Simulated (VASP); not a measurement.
# MgTi2 (P-62m) in VASP: further runs, part 2 of 3

VASP 6.6.1. The steps go on from the part before.

**3. Single point, PBEsol**

This run uses another cell than the first one, of 19.18 Å³/atom.

Input file INCAR:

```
PREC     = Accurate       # precision mode
ENCUT    = 520            # plane-wave cutoff, eV
EDIFF    = 1E-6           # SCF threshold, eV
ISMEAR   = 0              # smearing method
SIGMA    = 0.1            # smearing width, eV
LREAL    = False          # projectors in reciprocal space
LASPH    = True           # aspherical terms in the spheres
NELM     = 100            # most SCF steps
ALGO     = Normal         # electronic algorithm
ISIF     = 2              # what is computed and relaxed
LWAVE    = False          # write WAVECAR
LCHARG   = True           # write CHGCAR
GGA      = PS             # functional
LELF     = True           # ELF
LVHAR    = True         
NBANDS   = 35             # bands
```

Input file KPOINTS:

```
Automatic mesh
0
Gamma
  5 5 5
```

Input file POSCAR:

```
MgTi2
1.0
    5.1892099256      0.0000000000      0.0000000000
   -2.5946044584      4.4939878066      0.0000000000
    0.0000000000      0.0000000000      4.9348886658
Mg Ti
2 4
Direct
    0.6666666667      0.3333333333      0.0000000000
    0.3333333333      0.6666666667      0.0000000000
    0.0000000000      0.3161280000      0.5000000000
    0.6838720000      0.6838720000      0.5000000000
    0.3161280000      0.0000000000      0.5000000000
    0.0000000000      0.0000000000      0.0000000000
```

Potentials or basis: VASP PAW PBE potentials, release 64 (Mg, Ti_sv).

The run is started by

```bash
$ cat potpaw_PBE.64/Mg/POTCAR potpaw_PBE.64/Ti_sv/POTCAR > POTCAR
$ mpirun -np 1 vasp_std > vasp.out
```

OUTCAR:

```text
PREC = Accurate
   ENCUT = 520
   EDIFF = 1E-6
   ISMEAR = 0
   LREAL = False
   LASPH = True
   NELM = 100
   ISIF = 2
   GGA = PS

 ion  position               nearest neighbor table
   1  0.667  0.333  0.000-   6 3.00   2 3.00   2 3.00   6 3.00   2 3.00   6 3.00   4 3.04   4 3.04
                             3 3.04   3 3.04   5 3.04   5 3.04
   2  0.333  0.667  0.000-   6 3.00   1 3.00   1 3.00   6 3.00   1 3.00   6 3.00   5 3.04   5 3.04
                             4 3.04   4 3.04   3 3.04   3 3.04
   3  0.000  0.316  0.500-   5 2.84   4 2.84   1 3.04   1 3.04   2 3.04   2 3.04
   4  0.684  0.684  0.500-   3 2.84   5 2.84   1 3.04   1 3.04   2 3.04   2 3.04
   5  0.316  0.000  0.500-   3 2.84   4 2.84   2 3.04   2 3.04   1 3.04   1 3.04
[... 768 lines left out ...]
  Total       -3.3927107     -3.3927110     -3.3971478     -0.0000004     -0.0000000      0.0000000
  in kB      -47.2331520    -47.2331559    -47.2949239     -0.0000053     -0.0000000      0.0000000
  external PRESSURE =     -47.2537439 kB  Pullay stress =       0.0000000 kB

 VOLUME and BASIS-vectors are now :
 -----------------------------------------------------------------------------
  energy-cutoff  :      520.00
  volume of cell :      115.08
      direct lattice vectors                 reciprocal lattice vectors
     5.189209926  0.000000000  0.000000000     0.192707563  0.111259737  0.000000000
    -2.594604458  4.493987807  0.000000000     0.000000000  0.222519518  0.000000000
     0.000000000  0.000000000  4.934888666     0.000000000  0.000000000  0.202638817

 POSITION                                       TOTAL-FORCE (eV/Angst)
 -----------------------------------------------------------------------------------
      2.59461      1.49800      0.00000         0.000000      0.000000      0.000000
      0.00000      2.99599      0.00000        -0.000000      0.000000      0.000000
     -0.82023      1.42068      2.46744         0.063241     -0.109536      0.000000
      1.77438      3.07331      2.46744         0.063241      0.109536     -0.000000
      1.64045      0.00000      2.46744        -0.126482      0.000000      0.000000
      0.00000      0.00000      0.00000        -0.000000      0.000000      0.000000
 -----------------------------------------------------------------------------------
    total drift:                               -0.000000     -0.000001      0.000000

  FREE ENERGIE OF THE ION-ELECTRON SYSTEM (eV)
  ---------------------------------------------------
  free  energy   TOTEN  =       -35.2925340953 eV

  energy  without entropy=      -35.2370572301  energy(sigma->0) =      -35.26479566
```

OSZICAR:

```text
N       E                     dE             d eps       ncg     rms          rms(c)
DAV:   1     0.632538225294E+03    0.63254E+03   -0.25686E+04  1050   0.165E+03
DAV:   2     0.373739861776E+02   -0.59516E+03   -0.58468E+03  1050   0.511E+02
DAV:   3    -0.318179834020E+02   -0.69192E+02   -0.67236E+02  1818   0.152E+02
DAV:   4    -0.402642239083E+02   -0.84462E+01   -0.83751E+01  1588   0.470E+01
DAV:   5    -0.408026296447E+02   -0.53841E+00   -0.53810E+00  1684   0.105E+01    0.159E+01
DAV:   6    -0.356692679118E+02    0.51334E+01   -0.33757E+01  1402   0.402E+01    0.587E+00
DAV:   7    -0.366050212392E+02   -0.93575E+00   -0.15796E+01  1449   0.202E+01    0.831E+00
DAV:   8    -0.353093514616E+02    0.12957E+01   -0.36174E+00  1440   0.897E+00    0.289E+00
DAV:   9    -0.353014505936E+02    0.79009E-02   -0.57476E-01  1604   0.503E+00    0.182E+00
DAV:  10    -0.353127450088E+02   -0.11294E-01   -0.47409E-01  1446   0.477E+00    0.128E+00
DAV:  11    -0.352926105924E+02    0.20134E-01   -0.16341E-01  1484   0.322E+00    0.326E-01
DAV:  12    -0.352924604538E+02    0.15014E-03   -0.19045E-02  1526   0.104E+00    0.692E-02
DAV:  13    -0.352925254953E+02   -0.65041E-04   -0.13656E-03  1444   0.348E-01    0.201E-02
DAV:  14    -0.352925304088E+02   -0.49135E-05   -0.16090E-04  1500   0.833E-02    0.225E-02
DAV:  15    -0.352925350375E+02   -0.46287E-05   -0.14399E-05  1412   0.307E-02    0.779E-03
DAV:  16    -0.352925337781E+02    0.12594E-05   -0.49354E-06  1169   0.193E-02    0.352E-03
DAV:  17    -0.352925340953E+02   -0.31725E-06   -0.10439E-06   804   0.117E-02
   1 F= -.35292534E+02 E0= -.35264796E+02  d E =-.554769E-01
```

stdout:

```text
POSCAR found type information on POSCAR MgTi
 POSCAR found :  2 types and       6 ions
 scaLAPACK will be used
 -----------------------------------------------------------------------------
|                                                                             |
|                                                                             |
|     You enforced a specific xc type in the INCAR file but a different       |
|     I HOPE YOU KNOW WHAT YOU ARE DOING!                                     |
|                                                                             |
 -----------------------------------------------------------------------------

 LDA part: xc-table for (Slater+PW92), standard interpolation
 POSCAR, INCAR and KPOINTS ok, starting setup
 FFT: planning ... GRIDC
 FFT: planning ... GRID_SOFT
 FFT: planning ... GRID
 WAVECAR not read
 entering main loop
```

It took 92 s on 1 thread of Intel Xeon Platinum 8259CL at 2.50GHz (Skylake/Cascade Lake), shared host; peak memory 0.25 GiB.

What came out:

| Quantity | Value |
| --- | --- |
| Free energy | -35.2925 eV |
| Pressure | -4.7 GPa |
| Largest force | 0.126 eV/Å |
| Band gap on the k mesh | zero (bands 26 and 27 overlap by 0.46 eV) |

Forces on the atoms (eV/Å):
```
Mg   0.000  0.000  0.000
Mg   0.000  0.000  0.000
Ti   0.063 -0.110  0.000
Ti   0.063  0.110  0.000
Ti  -0.126  0.000  0.000
Ti   0.000  0.000  0.000
```

Levels at points of the mesh, in eV from the Fermi level:
| k point | band 23 | band 24 | band 25 | band 26 | band 27 | band 28 | band 29 | band 30 |
| --- | --- | --- | --- | --- | --- | --- | --- | --- |
| (0.00, 0.00, 0.00) | -0.54 | -0.54 | -0.39 | -0.33 | -0.33 | 0.11 | 0.32 | 1.07 |

Caveat: the cell stands under tension; the PAW data sets were made with another functional, which shifts forces and pressure a little.

**4. Single point, PBEsol**

This run uses another cell than the first one, of 19.68 Å³/atom.

Input file INCAR:

```
PREC = Accurate ; ENCUT = 520
EDIFF = 1E-6 ; ISMEAR = 0
SIGMA = 0.1 ; LREAL = False
LASPH = True ; NELM = 100
ALGO = Normal ; ISIF = 2
LWAVE = False ; LCHARG = False
GGA = PS ; NBANDS = 35
```

Input file KPOINTS:

```
regular mesh
0
Gamma
  5 5 5
```

Edit POSCAR of step 3 so:

```diff
@@ -2,5 +2,5 @@
 1.0
-    5.1892099256      0.0000000000      0.0000000000
-   -2.5946044584      4.4939878066      0.0000000000
-    0.0000000000      0.0000000000      4.9348886658
+    5.2337546789      0.0000000000      0.0000000000
+   -2.6168768307      4.5325646961      0.0000000000
+    0.0000000000      0.0000000000      4.9772502972
 Mg Ti
```

Potentials or basis: VASP PAW PBE potentials, release 64 (Mg, Ti_sv).

The run is started by

```bash
$ cat potpaw_PBE.64/Mg/POTCAR potpaw_PBE.64/Ti_sv/POTCAR > POTCAR
$ mpirun -np 1 vasp_std > vasp.out
```

OUTCAR:

```text
PREC = Accurate
   ENCUT = 520
   EDIFF = 1E-6
   ISMEAR = 0
   LREAL = False
   LASPH = True
   NELM = 100
   ISIF = 2
   GGA = PS

 ion  position               nearest neighbor table
   1  0.667  0.333  0.000-   6 3.02   2 3.02   2 3.02   6 3.02   2 3.02   6 3.02   4 3.07   4 3.07
                             3 3.07   3 3.07   5 3.07   5 3.07
   2  0.333  0.667  0.000-   6 3.02   1 3.02   1 3.02   6 3.02   1 3.02   6 3.02   5 3.07   5 3.07
                             4 3.07   4 3.07   3 3.07   3 3.07
   3  0.000  0.316  0.500-   5 2.87   4 2.87   1 3.07   1 3.07   2 3.07   2 3.07
   4  0.684  0.684  0.500-   3 2.87   5 2.87   1 3.07   1 3.07   2 3.07   2 3.07
   5  0.316  0.000  0.500-   3 2.87   4 2.87   2 3.07   2 3.07   1 3.07   1 3.07
[... 768 lines left out ...]
  Total       -4.6971493     -4.6971497     -4.7323120     -0.0000005      0.0000000      0.0000000
  in kB      -63.7379503    -63.7379555    -64.2150902     -0.0000072      0.0000000      0.0000000
  external PRESSURE =     -63.8969987 kB  Pullay stress =       0.0000000 kB

 VOLUME and BASIS-vectors are now :
 -----------------------------------------------------------------------------
  energy-cutoff  :      520.00
  volume of cell :      118.07
      direct lattice vectors                 reciprocal lattice vectors
     5.233754679  0.000000000  0.000000000     0.191067419  0.110312800  0.000000000
    -2.616876831  4.532564696  0.000000000     0.000000000  0.220625643  0.000000000
     0.000000000  0.000000000  4.977250297     0.000000000  0.000000000  0.200914147

 POSITION                                       TOTAL-FORCE (eV/Angst)
 -----------------------------------------------------------------------------------
      2.61688      1.51085      0.00000        -0.000000     -0.000000      0.000000
      0.00000      3.02171      0.00000        -0.000000     -0.000000      0.000000
     -0.82727      1.43287      2.48863         0.083379     -0.144417      0.000000
      1.78961      3.09969      2.48863         0.083379      0.144417      0.000000
      1.65454      0.00000      2.48863        -0.166758     -0.000000      0.000000
      0.00000      0.00000      0.00000         0.000000     -0.000000      0.000000
 -----------------------------------------------------------------------------------
    total drift:                               -0.000001     -0.000002      0.000000

  FREE ENERGIE OF THE ION-ELECTRON SYSTEM (eV)
  ---------------------------------------------------
  free  energy   TOTEN  =       -35.1893828024 eV

  energy  without entropy=      -35.1335821573  energy(sigma->0) =      -35.16148248
```

OSZICAR:

```text
N       E                     dE             d eps       ncg     rms          rms(c)
DAV:   1     0.630865630910E+03    0.63087E+03   -0.25425E+04  1050   0.163E+03
DAV:   2     0.370026986714E+02   -0.59386E+03   -0.58369E+03  1050   0.512E+02
DAV:   3    -0.317783661620E+02   -0.68781E+02   -0.66912E+02  1799   0.152E+02
DAV:   4    -0.403237416107E+02   -0.85454E+01   -0.84801E+01  1580   0.465E+01
DAV:   5    -0.408574684489E+02   -0.53373E+00   -0.53346E+00  1668   0.104E+01    0.157E+01
DAV:   6    -0.356038496848E+02    0.52536E+01   -0.35387E+01  1391   0.407E+01    0.603E+00
DAV:   7    -0.366161738481E+02   -0.10123E+01   -0.17294E+01  1457   0.204E+01    0.859E+00
DAV:   8    -0.352153268238E+02    0.14008E+01   -0.38851E+00  1421   0.907E+00    0.293E+00
DAV:   9    -0.352048587328E+02    0.10468E-01   -0.71018E-01  1604   0.539E+00    0.200E+00
DAV:  10    -0.352180098311E+02   -0.13151E-01   -0.64059E-01  1445   0.513E+00    0.148E+00
DAV:  11    -0.351890108608E+02    0.28999E-01   -0.20378E-01  1457   0.345E+00    0.300E-01
DAV:  12    -0.351892924628E+02   -0.28160E-03   -0.19724E-02  1457   0.103E+00    0.656E-02
DAV:  13    -0.351893723703E+02   -0.79907E-04   -0.13642E-03  1452   0.338E-01    0.230E-02
DAV:  14    -0.351893784025E+02   -0.60322E-05   -0.15837E-04  1593   0.823E-02    0.234E-02
DAV:  15    -0.351893838015E+02   -0.53990E-05   -0.12847E-05  1364   0.285E-02    0.775E-03
DAV:  16    -0.351893824878E+02    0.13136E-05   -0.51894E-06  1196   0.193E-02    0.386E-03
DAV:  17    -0.351893828024E+02   -0.31455E-06   -0.15035E-06   892   0.134E-02
   1 F= -.35189383E+02 E0= -.35161482E+02  d E =-.558006E-01
```

Wall time 89 s (1 thread of Intel Xeon Platinum 8259CL at 2.50GHz (Skylake/Cascade Lake), shared host); peak memory 0.25 GiB.

Results:

- Free energy: -35.1894 eV
- Pressure: -6.4 GPa
- Largest force: 0.167 eV/Å
- Band gap on the k mesh: zero (bands 26 and 27 overlap by 0.45 eV)

Forces on the atoms (eV/Å):
```
Mg   0.000  0.000  0.000
Mg   0.000  0.000  0.000
Ti   0.083 -0.144  0.000
Ti   0.083  0.144  0.000
Ti  -0.167  0.000  0.000
Ti   0.000  0.000  0.000
```

Levels at points of the mesh, in eV from the Fermi level:
```csv
k point,band 23,band 24,band 25,band 26,band 27,band 28,band 29,band 30
"(0.00, 0.00, 0.00)",-0.50,-0.50,-0.38,-0.33,-0.33,0.11,0.32,1.05
```

Caveat: the cell stands under tension; the PAW data sets were made with another functional, which shifts forces and pressure a little.

[end of part 2 of 3]
